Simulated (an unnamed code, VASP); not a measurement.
# Al70NO104 (amorphous Al2O3): VASP beside the unnamed code

One calculation is typed for both programs; each brings its own data sets. How far apart do they land? Of the first pair: The structure shown is the start of the unnamed-code relaxation below; VASP solves that cell, so the two are compared at the walk's first step.

Calculated with the unnamed code; plane waves, with VASP 6.6.1 beside it; PBE.

**1. Starting point**

The cell holds 175 atoms: 70 Al, 104 O and 1 N. Its edges and angles: a = 12.179 Å, b = 12.179 Å, c = 12.179 Å, α = 90.0°, β = 90.0°, γ = 90.0°. It derives from Al2O3 (amorphous Al2O3). As first built, before any earlier steps moved the atoms or strained the cell (in the runner's words): 175 atoms (70 Al, 105 O) placed at random at 3 g/cm^3, melted at 5000 K for 10 ps at fixed volume with the Morse and Coulomb pair potential with partial charges (Pedone, Malavasi, Menziani, Cormack and Segre, J. Phys. Chem. B 110, 11780 (2006)). Quenched from 5000 K to 300 K at 50 K/ps and fixed volume, held 10 ps at zero pressure. Nearest the centre at fractional (0.001, 0.043, 0.057): N175 at 0.00 Å, Al44 at 1.75 Å, Al19 at 1.79 Å, Al35 at 1.92 Å, O115 at 2.47 Å, O162 at 2.72 Å, O128 at 2.74 Å, O83 at 2.86 Å.

**2. The unnamed code: relaxation, PBE**

The unnamed code runs on its default PAW (the set named soft_2) files.

The two programs are compared at the cell with which this relaxation starts, whose forces are those of its first step.

Input file input.yaml:

```yaml
crystal:
  lattice:
    - [12.179, 0.0, 0.0]
    - [0.0, 12.179, 0.0]
    - [0.0, 0.0, 12.179]
  atoms:
    - { symbol: Al, position: [0.14409, 0.64088, 0.52756] }
    - { symbol: Al, position: [0.33668, 0.00886, 0.86566] }
    - { symbol: Al, position: [0.2856, 0.39198, 0.92215] }
    - { symbol: Al, position: [0.37573, 0.9713, 0.64846] }
    - { symbol: Al, position: [0.98605, 0.3381, 0.98612] }
    - { symbol: Al, position: [0.83927, 0.12987, 0.31898] }
    - { symbol: Al, position: [0.63035, 0.60712, 0.73653] }
    - { symbol: Al, position: [0.07457, 0.19736, 0.34301] }
    - { symbol: Al, position: [0.91469, 0.88639, 0.36753] }
    - { symbol: Al, position: [0.74826, 0.25724, 0.93529] }
    - { symbol: Al, position: [0.92124, 0.26186, 0.75608] }
    - { symbol: Al, position: [0.09513, 0.87894, 0.52946] }
    - { symbol: Al, position: [0.1027, 0.25599, 0.59354] }
    - { symbol: Al, position: [0.0751, 0.7668, 0.94364] }
    - { symbol: Al, position: [0.27817, 0.2117, 0.25706] }
    - { symbol: Al, position: [0.92416, 0.10046, 0.53215] }
    - { symbol: Al, position: [0.4851, 0.40546, 0.78567] }
    - { symbol: Al, position: [0.02849, 0.58816, 0.11627] }
    - { symbol: Al, position: [0.94845, 0.16799, 0.11343], spin: 0.6 }
    - { symbol: Al, position: [0.83696, 0.70743, 0.0085] }
    - { symbol: Al, position: [0.33926, 0.19726, 0.6537] }
    - { symbol: Al, position: [0.80431, 0.37902, 0.31646] }
    - { symbol: Al, position: [0.25051, 0.99607, 0.35314] }
    - { symbol: Al, position: [0.41968, 0.68302, 0.22204] }
    - { symbol: Al, position: [0.59723, 0.50295, 0.19856] }
    - { symbol: Al, position: [0.67786, 0.47015, 0.96447] }
    - { symbol: Al, position: [0.02587, 0.04461, 0.73508] }
    - { symbol: Al, position: [0.99434, 0.67492, 0.75262] }
    - { symbol: Al, position: [0.50461, 0.57474, 0.4255] }
    - { symbol: Al, position: [0.78243, 0.77824, 0.67247] }
    - { symbol: Al, position: [0.64803, 0.26331, 0.15901] }
[... 3 lines left out ...]
    - { symbol: Al, position: [0.88879, 0.94705, 0.11232], spin: 0.6 }
[... 8 lines left out ...]
    - { symbol: Al, position: [0.09238, 0.00761, 0.9513], spin: 0.6 }
[... 18 lines left out ...]
    - { symbol: Al, position: [0.56468, 0.06502, 0.99737] }
    - { symbol: Al, position: [0.07397, 0.44144, 0.34174] }
    - { symbol: Al, position: [0.72009, 0.71778, 0.41798] }
    - { symbol: Al, position: [0.92982, 0.64459, 0.48159] }
    - { symbol: Al, position: [0.21383, 0.79097, 0.73306] }
    - { symbol: Al, position: [0.65314, 0.92542, 0.38855] }
    - { symbol: Al, position: [0.6495, 0.79835, 0.15022] }
    - { symbol: Al, position: [0.54092, 0.81542, 0.58452] }
    - { symbol: O, position: [0.02284, 0.30655, 0.84905] }
    - { symbol: O, position: [0.50905, 0.74889, 0.12865] }
    - { symbol: O, position: [0.2367, 0.03188, 0.9779] }
    - { symbol: O, position: [0.96824, 0.17639, 0.25594] }
    - { symbol: O, position: [0.87426, 0.24987, 0.01477] }
    - { symbol: O, position: [0.77814, 0.85315, 0.38753] }
    - { symbol: O, position: [0.40729, 0.48507, 0.69222] }
    - { symbol: O, position: [0.37119, 0.27332, 0.3515] }
    - { symbol: O, position: [0.04183, 0.20298, 0.4789] }
    - { symbol: O, position: [0.62707, 0.07698, 0.73018] }
    - { symbol: O, position: [0.15134, 0.30806, 0.28444] }
    - { symbol: O, position: [0.79958, 0.69821, 0.55426] }
    - { symbol: O, position: [0.96159, 0.88612, 0.22719] }
    - { symbol: O, position: [0.64408, 0.58847, 0.45311] }
    - { symbol: O, position: [0.98939, 0.17579, 0.66601] }
    - { symbol: O, position: [0.33456, 0.71049, 0.73728] }
    - { symbol: O, position: [0.25792, 0.92907, 0.73401] }
    - { symbol: O, position: [0.1962, 0.91831, 0.24307] }
    - { symbol: O, position: [0.24224, 0.56414, 0.60148] }
    - { symbol: O, position: [0.25958, 0.24806, 0.92899] }
    - { symbol: O, position: [0.58647, 0.00834, 0.49865] }
    - { symbol: O, position: [0.66883, 0.33399, 0.034] }
    - { symbol: O, position: [0.36646, 0.65376, 0.99489] }
    - { symbol: O, position: [0.94526, 0.67939, 0.90904] }
    - { symbol: O, position: [0.10244, 0.10549, 0.84346] }
    - { symbol: O, position: [0.42951, 0.1045, 0.967] }
    - { symbol: O, position: [0.68571, 0.11887, 0.93698] }
    - { symbol: O, position: [0.44522, 0.27895, 0.70858] }
    - { symbol: O, position: [0.36814, 0.8695, 0.90051] }
    - { symbol: O, position: [0.27823, 0.32702, 0.55834] }
[... 27 lines left out ...]
    - { symbol: "N", position: [0.00112, 0.04319, 0.05665], spin: 0.6 }
[... 39 lines left out ...]
    - { symbol: O, position: [0.71525, 0.71136, 0.78648] }
    - { symbol: O, position: [0.6631, 0.26894, 0.62363] }
    - { symbol: O, position: [0.01731, 0.62534, 0.60924] }
    - { symbol: O, position: [0.58299, 0.52574, 0.84873] }
    - { symbol: O, position: [0.46006, 0.43564, 0.44288] }
    - { symbol: O, position: [0.7883, 0.40433, 0.87182] }
    - { symbol: O, position: [0.40083, 0.01811, 0.3409] }
    - { symbol: O, position: [0.70779, 0.38383, 0.4326] }
magnetization:
  spin_polarized: true
kpoints:
  mp_grid: { grid: [1, 1, 1] }
hamiltonian:
  xc: pbe
scf:
  occupations: { method: fermi_dirac, width: 0.025 }
  lower_state_search: "off"
output:
  forces: true
  eigenvalues: true
relax:
  f_tol: 0.05
  max_steps: 90
```

The run is started by

```
> dft run input.yaml --threads 4 --pin off --max-ram 8192MiB --backend cpu --events-out ev --progress --plain --runs-dir out
```

Numbers of over 12 decimals in the logs are rounded to 6 here.

The log of the run:

```text
Engine: dft, aarch64-unknown-linux-gnu
Pseudopotentials: kind: paw
Pseudopotential: Al, paw, valence charge 3, recommended cutoff 420 eV (normal), Al.paw
Pseudopotential: O, paw, valence charge 6, recommended cutoff 420 eV (normal), O.paw
Pseudopotential: N, paw, valence charge 5, recommended cutoff 420 eV (normal), N.paw
Functional definition: PBE
  parameter kappa = 0.804
  parameter beta = 0.066725
  exchange = pbe_x(kappa = kappa, mu = beta*pi^2/3)
  correlation = pbe_c(beta = beta)
Crystal: 175 atoms, lattice volume = 1806.487 Å³
Basis set: ecut = 420 eV, 35513 PW (Γ), exchange–correlation on 180×180×180 points (8 copies of the dense FFT grid, shifted against one another)
Bands: 596, of which v1, the nominal top of the filled ones, is band 420 counted from 1 (419 counted from 0)
Symmetry: 1 space group operations
Space group: P1 (ITA 1), of the structure as read, at distance tolerance 1.2e-4 Å
Magnetic group: BNS 1.1 (UNI 1), of the structure as read, at distance tolerance 1.2e-4 Å
k-points: 1
Non-local potential: Al, projectors of the file, l = 0: 2, l = 1: 2, l = 2: 1
Non-local potential: O, projectors of the file, l = 0: 2, l = 1: 2, l = 2: 1
Non-local potential: N, projectors of the file, l = 0: 2, l = 1: 2, l = 2: 1
PAW form: soft (Blöchl's): semilocal exchange-correlation on the pseudo side does not see the compensation charge
PAW one-centre angular grid: Al, 110 points (default); XC on 64 Gauss nodes
PAW one-centre angular grid: O, 110 points (default); XC on 64 Gauss nodes
PAW one-centre angular grid: N, 110 points (default); XC on 64 Gauss nodes
Initial density: superposition of atomic densities (chi_scale 0.1, normalization cell, long waves kept (reshape's long-wave potential 0.29 eV rms))
Starting moments: Σ|m| = 2.4 μB on 4 of 175 sites
Initial wavefunctions: pseudopotential atomic-orbital guess
Functional: x = pbe(κ = 0.804, μ = 0.219515), c = pbe(β = 0.066725)
SCF iter   1: F=—  HF=-97351.151922 eV  |F-HF|=—  |Δ(HF+E_count)|=         —  Δρ=6.70e-2 (↑6.52e-2 ↓6.70e-2)  dr2=3.34e2  dr2_m=3.16e-1  M=0.006 μB ∫|m|=0.297 μB  β_m=0.30  ethr=3.10e-3  ⟨swp⟩=6.0  Hψ=5135  notcnv=0  defer=126
preconditioner: auto → Resta (q_TF=auto, 2.401 Å⁻¹)  ε∞=3.1  [insulator: Δε(μ)=5.550 eV  Ē_g=17.291 eV  σ=0.025 eV  W_gap=0.68  n_scr=436 (ndim 8)  ℏωp=25.3 eV  f_vac=0.003  D(μ)=30.43/eV (n_scr^D=170)  ε∞_Penn≈3.1]
spin=Collinear: Resta preconditioning applied to the charge; magnetization (m = ρ↑ − ρ↓) channel mixes plain (no charge-response kernel on spin).
SCF iter   2: F=—  HF=-97274.298446 eV  |F-HF|=—  |Δ(HF+E_count)|=    7.69e1  Δρ=3.01e-2 (↑2.98e-2 ↓3.01e-2)  dr2=7.60e1  dr2_m=9.50e-2  M=0.589 μB ∫|m|=0.735 μB  β_m=0.30  ethr=3.10e-3  ⟨swp⟩=2.5  Hψ=2225  notcnv=0  defer=338
preconditioner: auto → Kerker (q_TF=auto, 2.401 Å⁻¹)  [metal: Δε(μ)=0.055 eV  Ē_g=16.528 eV  σ=0.025 eV  W_gap=0.49  n_scr=436 (ndim 8)  ℏωp=25.3 eV  f_vac=0.004  D(μ)=19.03/eV (n_scr^D=80)]
spin=Collinear: Kerker preconditioning applied to the charge; magnetization (m = ρ↑ − ρ↓) channel mixes plain (no charge-response kernel on spin).
SCF iter   3: F=—  HF=-97256.754069 eV  |F-HF|=—  |Δ(HF+E_count)|=    1.75e1  Δρ=1.87e-2 (↑1.72e-2 ↓1.87e-2)  dr2=1.30e1  dr2_m=1.90e-1  M=1.000 μB ∫|m|=1.125 μB  β_m=0.30  ethr=3.10e-3  ⟨swp⟩=2.5  Hψ=1925  notcnv=0  defer=338
SCF iter   4: F=—  HF=-97255.183160 eV  |F-HF|=—  |Δ(HF+E_count)|=    1.57e0  Δρ=6.62e-3 (↑6.36e-3 ↓6.62e-3)  dr2=2.42e0  dr2_m=1.18e-1  M=1.000 μB ∫|m|=1.064 μB  β_m=0.30  ethr=1.55e-3  ⟨swp⟩=2.0  Hψ=2018  notcnv=0  defer=338
SCF iter   5: F=—  HF=-97255.341046 eV  |F-HF|=—  |Δ(HF+E_count)|=   1.58e-1  Δρ=3.89e-3 (↑3.89e-3 ↓2.85e-3)  dr2=7.73e-1  dr2_m=7.87e-2  M=1.000 μB ∫|m|=1.087 μB  β_m=0.30  ethr=2.88e-4  ⟨swp⟩=2.0  Hψ=1184  notcnv=0  defer=338
SCF iter   6: F=—  HF=-97255.474779 eV  |F-HF|=—  |Δ(HF+E_count)|=   1.34e-1  Δρ=2.38e-3 (↑2.26e-3 ↓2.38e-3)  dr2=4.33e-1  dr2_m=5.08e-2  M=1.000 μB ∫|m|=1.057 μB  β_m=0.30  ethr=9.21e-5  ⟨swp⟩=2.0  Hψ=1504  notcnv=0  defer=338
SCF iter   7: F=—  HF=-97255.520563 eV  |F-HF|=—  |Δ(HF+E_count)|=   4.58e-2  Δρ=1.60e-3 (↑1.40e-3 ↓1.60e-3)  dr2=2.22e-1  dr2_m=2.82e-2  M=1.000 μB ∫|m|=1.055 μB  β_m=0.30  ethr=5.17e-5  ⟨swp⟩=3.0  Hψ=1510  notcnv=0  defer=338
SCF iter   8: F=—  HF=-97255.514556 eV  |F-HF|=—  |Δ(HF+E_count)|=   6.01e-3  Δρ=1.29e-3 (↑1.16e-3 ↓1.29e-3)  dr2=1.11e-1  dr2_m=1.52e-2  M=1.000 μB ∫|m|=1.056 μB  β_m=0.30  ethr=2.65e-5  ⟨swp⟩=2.0  Hψ=2018  notcnv=0  defer=338
Mixer restart at iter 8: flushing history
spin-set hold released at iteration 8 (site moments contracting): the magnetisation degrees of freedom join the quasi-Newton model from the next iteration; the mixer history was flushed
[...]
- { symbol: Al, position: [0.649193, 0.798024, 0.150266] }
    - { symbol: Al, position: [0.540787, 0.815245, 0.584543] }
    - { symbol: O, position: [0.023238, 0.305095, 0.849721] }
    - { symbol: O, position: [0.508954, 0.748688, 0.128606] }
    - { symbol: O, position: [0.239718, 0.031365, 0.976501] }
    - { symbol: O, position: [0.967056, 0.177644, 0.258479] }
    - { symbol: O, position: [0.874022, 0.251383, 0.015965] }
    - { symbol: O, position: [0.777778, 0.853016, 0.387798] }
    - { symbol: O, position: [0.407176, 0.484993, 0.691917] }
    - { symbol: O, position: [0.371075, 0.273465, 0.351205] }
    - { symbol: O, position: [0.041897, 0.202795, 0.479369] }
    - { symbol: O, position: [0.627362, 0.076630, 0.731396] }
    - { symbol: O, position: [0.151670, 0.308621, 0.285157] }
    - { symbol: O, position: [0.799487, 0.697808, 0.554286] }
    - { symbol: O, position: [0.960965, 0.886146, 0.227123] }
    - { symbol: O, position: [0.643918, 0.588430, 0.453398] }
    - { symbol: O, position: [0.989393, 0.175610, 0.665893] }
    - { symbol: O, position: [0.334634, 0.710521, 0.737136] }
    - { symbol: O, position: [0.258662, 0.929015, 0.733758] }
    - { symbol: O, position: [0.195672, 0.919110, 0.242397] }
    - { symbol: O, position: [0.242270, 0.564204, 0.601342] }
    - { symbol: O, position: [0.259735, 0.248367, 0.928814] }
    - { symbol: O, position: [0.586170, 0.00823861, 0.499623] }
    - { symbol: O, position: [0.668568, 0.333851, 0.034309] }
    - { symbol: O, position: [0.366605, 0.654206, 0.994544] }
    - { symbol: O, position: [0.945356, 0.678448, 0.908603] }
[...]
- { symbol: N, position: [0.00126488, 0.043061, 0.054554] }
[...]
- { symbol: O, position: [0.715341, 0.711078, 0.786601] }
    - { symbol: O, position: [0.662916, 0.268585, 0.624113] }
    - { symbol: O, position: [0.017239, 0.625220, 0.609109] }
    - { symbol: O, position: [0.582915, 0.525479, 0.848780] }
    - { symbol: O, position: [0.459943, 0.435653, 0.442911] }
    - { symbol: O, position: [0.788213, 0.404001, 0.871841] }
    - { symbol: O, position: [0.400634, 0.018191, 0.340723] }
    - { symbol: O, position: [0.707634, 0.383942, 0.433184] }
```

It took 6.6 min on 4 threads of Arm Neoverse V2, shared host; peak memory 5 GiB.

Reading the cycles: dr2 is the Hartree energy of the density residual (eV), the measure of convergence; HF is the Harris–Foulkes estimate of the energy, which meets the free energy F at convergence.

**3. VASP: single point, PBE, start cell, pair 1**

The same cell, functional, mesh and smearing now go to VASP, with its own data sets.

Lines of VASP's logs that name or quote its potential files are left out.

Input file INCAR:

```
SYSTEM = Al70NO104
PREC = Accurate
ENCUT = 520
EDIFF = 1E-06
NELM = 200
ISMEAR = -1
SIGMA = 0.025
LREAL = Auto
ALGO = Normal
GGA = PE
NBANDS = 542
ISPIN = 2
MAGMOM = 0 0 -0 0 -0 0 -0 -0 0 -0 0 0 -0 -0 -0 -0 0 -0 -0 0 0 0 -0 -0 -0 -0 0 0 -0 0 -0 -0 -0 0 -0 -0 -0 -0 0 -0 -0 -0 -0 -0 -0 -0 0 -0 0 -0 -0 0 0 -0 0 -0 -0 -0 -0 0 0 0 -0 -0 -0 -0 -0 0 -0 -0 -0 0 0 0.01 0.02 0 -0 0 0 0 -0 0 0.02 0 0 0 0 0 0 -0 0 0 -0 0 0.01 0 -0 -0 0 0 0 0 0 -0 0 0 0 0 0 0 0 0 0 0 0.01 -0 0 0 0 0.02 0 -0 0 0 -0 0 0 0 0 0 0 0 -0 0 0 0 0 0 0 0 0 0 -0 0 0 0 0 -0 0 0 0 0 0 0 0 0 0 0 -0 0 0 0.04 0 0 0 0 0 -0 0 0 0 0 0 0 0.52
LORBIT = 11
LWAVE = .FALSE.
LCHARG = .FALSE.
ISIF = 2
LASPH = .TRUE.
GGA_COMPAT = .FALSE.
```

Input file POSCAR:

```
Al70NO104
1.0
   12.1790000000      0.0000000000      0.0000000000
    0.0000000000     12.1790000000      0.0000000000
    0.0000000000      0.0000000000     12.1790000000
Al O N
70 104 1
Direct
    0.1440922900      0.6408818458      0.5275638394
    0.3366778882      0.0088595123      0.8656622054
[... 2 atom lines left out ...]
    0.9860497578      0.3380983660      0.9861236555
    0.8392725183      0.1298710896      0.3189834962
[... 1 atom line left out ...]
    0.0745709828      0.1973561048      0.3430084572
    0.9146892191      0.8863864028      0.3675260695
    0.7482634042      0.2572378685      0.9352902537
    0.9212414812      0.2618605797      0.7560801379
[... 2 atom lines left out ...]
    0.0750964775      0.7668035142      0.9436406930
    0.2781673372      0.2117004680      0.2570572297
[... 3 atom lines left out ...]
    0.9484522539      0.1679940882      0.1134329584
    0.8369570572      0.7074308235      0.0084982347
[... 6 atom lines left out ...]
    0.0258724033      0.0446095739      0.7350767715
[... 7 atom lines left out ...]
    0.8887921833      0.9470481977      0.1123162821
    0.1701206996      0.3661630676      0.1404220379
[... 3 atom lines left out ...]
    0.3150340750      0.1690779210      0.0380737335
[... 2 atom lines left out ...]
    0.0907217341      0.8296904508      0.1960834223
    0.0923803268      0.0076114624      0.9513014205
[... 3 atom lines left out ...]
    0.6916002956      0.0251826915      0.1932014123
[... 2 atom lines left out ...]
    0.7566220544      0.0637901306      0.8130388373
[... 2 atom lines left out ...]
    0.1575991461      0.2420067329      0.8242794975
[... 3 atom lines left out ...]
    0.2474094753      0.9605304212      0.1101896707
    0.8983496182      0.8900238115      0.8532063388
[... 11 atom lines left out ...]
    0.0228425979      0.3065522621      0.8490516463
[... 1 atom line left out ...]
    0.2367025207      0.0318827490      0.9778963790
    0.9682404138      0.1763937926      0.2559405534
    0.8742589704      0.2498727318      0.0147713277
[... 5 atom lines left out ...]
    0.1513424748      0.3080630594      0.2844404302
[... 1 atom line left out ...]
    0.9615896215      0.8861236555      0.2271861401
[... 4 atom lines left out ...]
    0.1961983743      0.9183102061      0.2430741440
[... 1 atom line left out ...]
    0.2595779621      0.2480581329      0.9289925281
[... 4 atom lines left out ...]
    0.1024386239      0.1054930618      0.8434600542
[... 1 atom line left out ...]
    0.6857131127      0.1188685442      0.9369816898
[... 17 atom lines left out ...]
    0.8283602923      0.0807291239      0.1566877412
    0.7583463339      0.2561294031      0.2526726332
[... 3 atom lines left out ...]
    0.9033992939      0.0319073816      0.8161507513
[... 1 atom line left out ...]
    0.0709499959      0.2728713359      0.0805813285
[... 5 atom lines left out ...]
    0.9025207324      0.8492815502      0.9999261023
[... 4 atom lines left out ...]
    0.1992199688      0.1259134576      0.3510879383
    0.7944823056      0.2126775597      0.7995894573
[... 4 atom lines left out ...]
    0.9303801626      0.0256260777      0.4017571229
[... 2 atom lines left out ...]
    0.2892191477      0.0950488546      0.1632974793
[... 16 atom lines left out ...]
    0.7518269152      0.9026028410      0.1461696363
[... 2 atom lines left out ...]
    0.1343460054      0.8644387881      0.0551523114
    0.0535019296      0.8983414073      0.8624107070
    0.7474341079      0.9139338205      0.8430987766
[... 10 atom lines left out ...]
    0.0011166762      0.0431890960      0.0566466869
```

Input file KPOINTS:

```
Automatic mesh
0
Gamma
1 1 1
0 0 0
```

The projector-augmented-wave data sets are Al, O and N (PBE family, release 64).

The run is started by

```
> export OMP_NUM_THREADS=3
> mpirun -np 1 vasp_gam
```

The log of the run:

```text
[banner, memory and clock lines left out]
running    1 mpi-ranks, on    1 nodes
[...]
Offloading initialized ...    1 GPUs detected
[...]
LDA part: xc-table for (Slater+PW92), standard interpolation
 POSCAR, INCAR and KPOINTS ok, starting setup
[...]
entering main loop
       N       E                     dE             d eps       ncg     rms          rms(c)
DAV:   1     0.727431302545E+04    0.72743E+04   -0.49593E+05  2192   0.154E+03
DAV:   2    -0.824306561103E+03   -0.80986E+04   -0.78185E+04  2676   0.369E+02
DAV:   3    -0.145119986905E+04   -0.62689E+03   -0.62227E+03  2552   0.107E+02
DAV:   4    -0.146240625690E+04   -0.11206E+02   -0.11163E+02  2560   0.158E+01
[...]
DAV:  17    -0.128070773682E+04    0.82782E-05   -0.72105E-05  2544   0.273E-02    0.203E-02
DAV:  18    -0.128070773777E+04   -0.94511E-06   -0.65330E-05  2496   0.133E-02    0.776E-03
DAV:  19    -0.128070773786E+04   -0.88632E-07   -0.68034E-06  2560   0.545E-03
   1 F= -.12807077E+04 E0= -.12807077E+04  d E =-.160013E-05  mag=     1.0000
```

Parts of OUTCAR (step 3):

```text
 magnetization (x)
# of ion       s       p       d       tot
------------------------------------------
    1        0.000   0.000   0.000   0.000
    2        0.000   0.000   0.000   0.000
    3       -0.000   0.000   0.000  -0.000
    4       -0.000   0.000   0.000   0.000
    5       -0.000  -0.000   0.000  -0.000
    6       -0.000   0.000   0.000   0.000
[...]
173        0.000   0.000   0.000   0.000
  174        0.000   0.000   0.000   0.000
  175        0.015   0.481   0.000   0.496
--------------------------------------------------
tot          0.010   0.656   0.000   0.667
```

The run ends at a pressure of 8.54 GPa, with forces up to 1.6 eV/Å.

**4. Side by side**

Known differences besides the potentials themselves: VASP starts from the moments at which the unnamed code ended; the cutoff is 420 eV in the unnamed code and 520 eV in VASP (PREC = Accurate, projectors in real space). Total energies have different zeros and are not compared.

Forces on 10 of the 175 atoms, those with the largest forces and the largest differences (eV/Å; atoms numbered as in POSCAR):

```
atom         unnamed x, y, z            VASP x, y, z
Al19    -0.256, 1.071, 0.645    -0.253, 1.066, 0.633
Al35   -0.271, -0.257, 0.086   -0.253, -0.258, 0.086
Al40   -0.055, 0.000, -0.035   -0.045, 0.009, -0.068
Al44   1.065, -0.279, -1.195   1.069, -0.264, -1.179
Al52   -0.054, -0.036, 0.004   -0.091, -0.044, 0.002
O115    -0.588, 0.119, 0.210    -0.589, 0.127, 0.211
O118     0.020, 0.007, 0.020     0.051, 0.022, 0.023
O122     0.078, 0.314, 0.037     0.090, 0.298, 0.060
O128  -0.179, -0.324, -0.156  -0.175, -0.324, -0.165
N175   -0.119, -0.474, 0.251   -0.123, -0.478, 0.252
```

The forces differ by 9.7 meV/Å r.m.s., which is 9.2 % of the r.m.s. force of 0.105 eV/Å (both taken over all components). Moments aren't recorded for both runs of this pair, so they may hold unlike magnetic states.

**5. The unnamed code: relaxation, PBE**

This run makes the geometry at which the two programs are then compared.

The structure compared here is the end of the unnamed-code relaxation.

This is the run of step 2 again, met here at its other cell.

(Continued in part 2 of 2.)

[Lines on the potential files, build, host, timing and source positions are cut from VASP's logs without a mark.]

[Logs are printed without paths, hosts, clocks, repeated set-up lines and the standing remarks that a program may print on its own settings, such as how far it seeks lower states.]

[Hosts, paths, dates, database ids (printed as entryN), source tags and the programs' standing remarks are cut or masked in the printed files.]

[VASP runs that did not converge can be left out without a line of their own.]
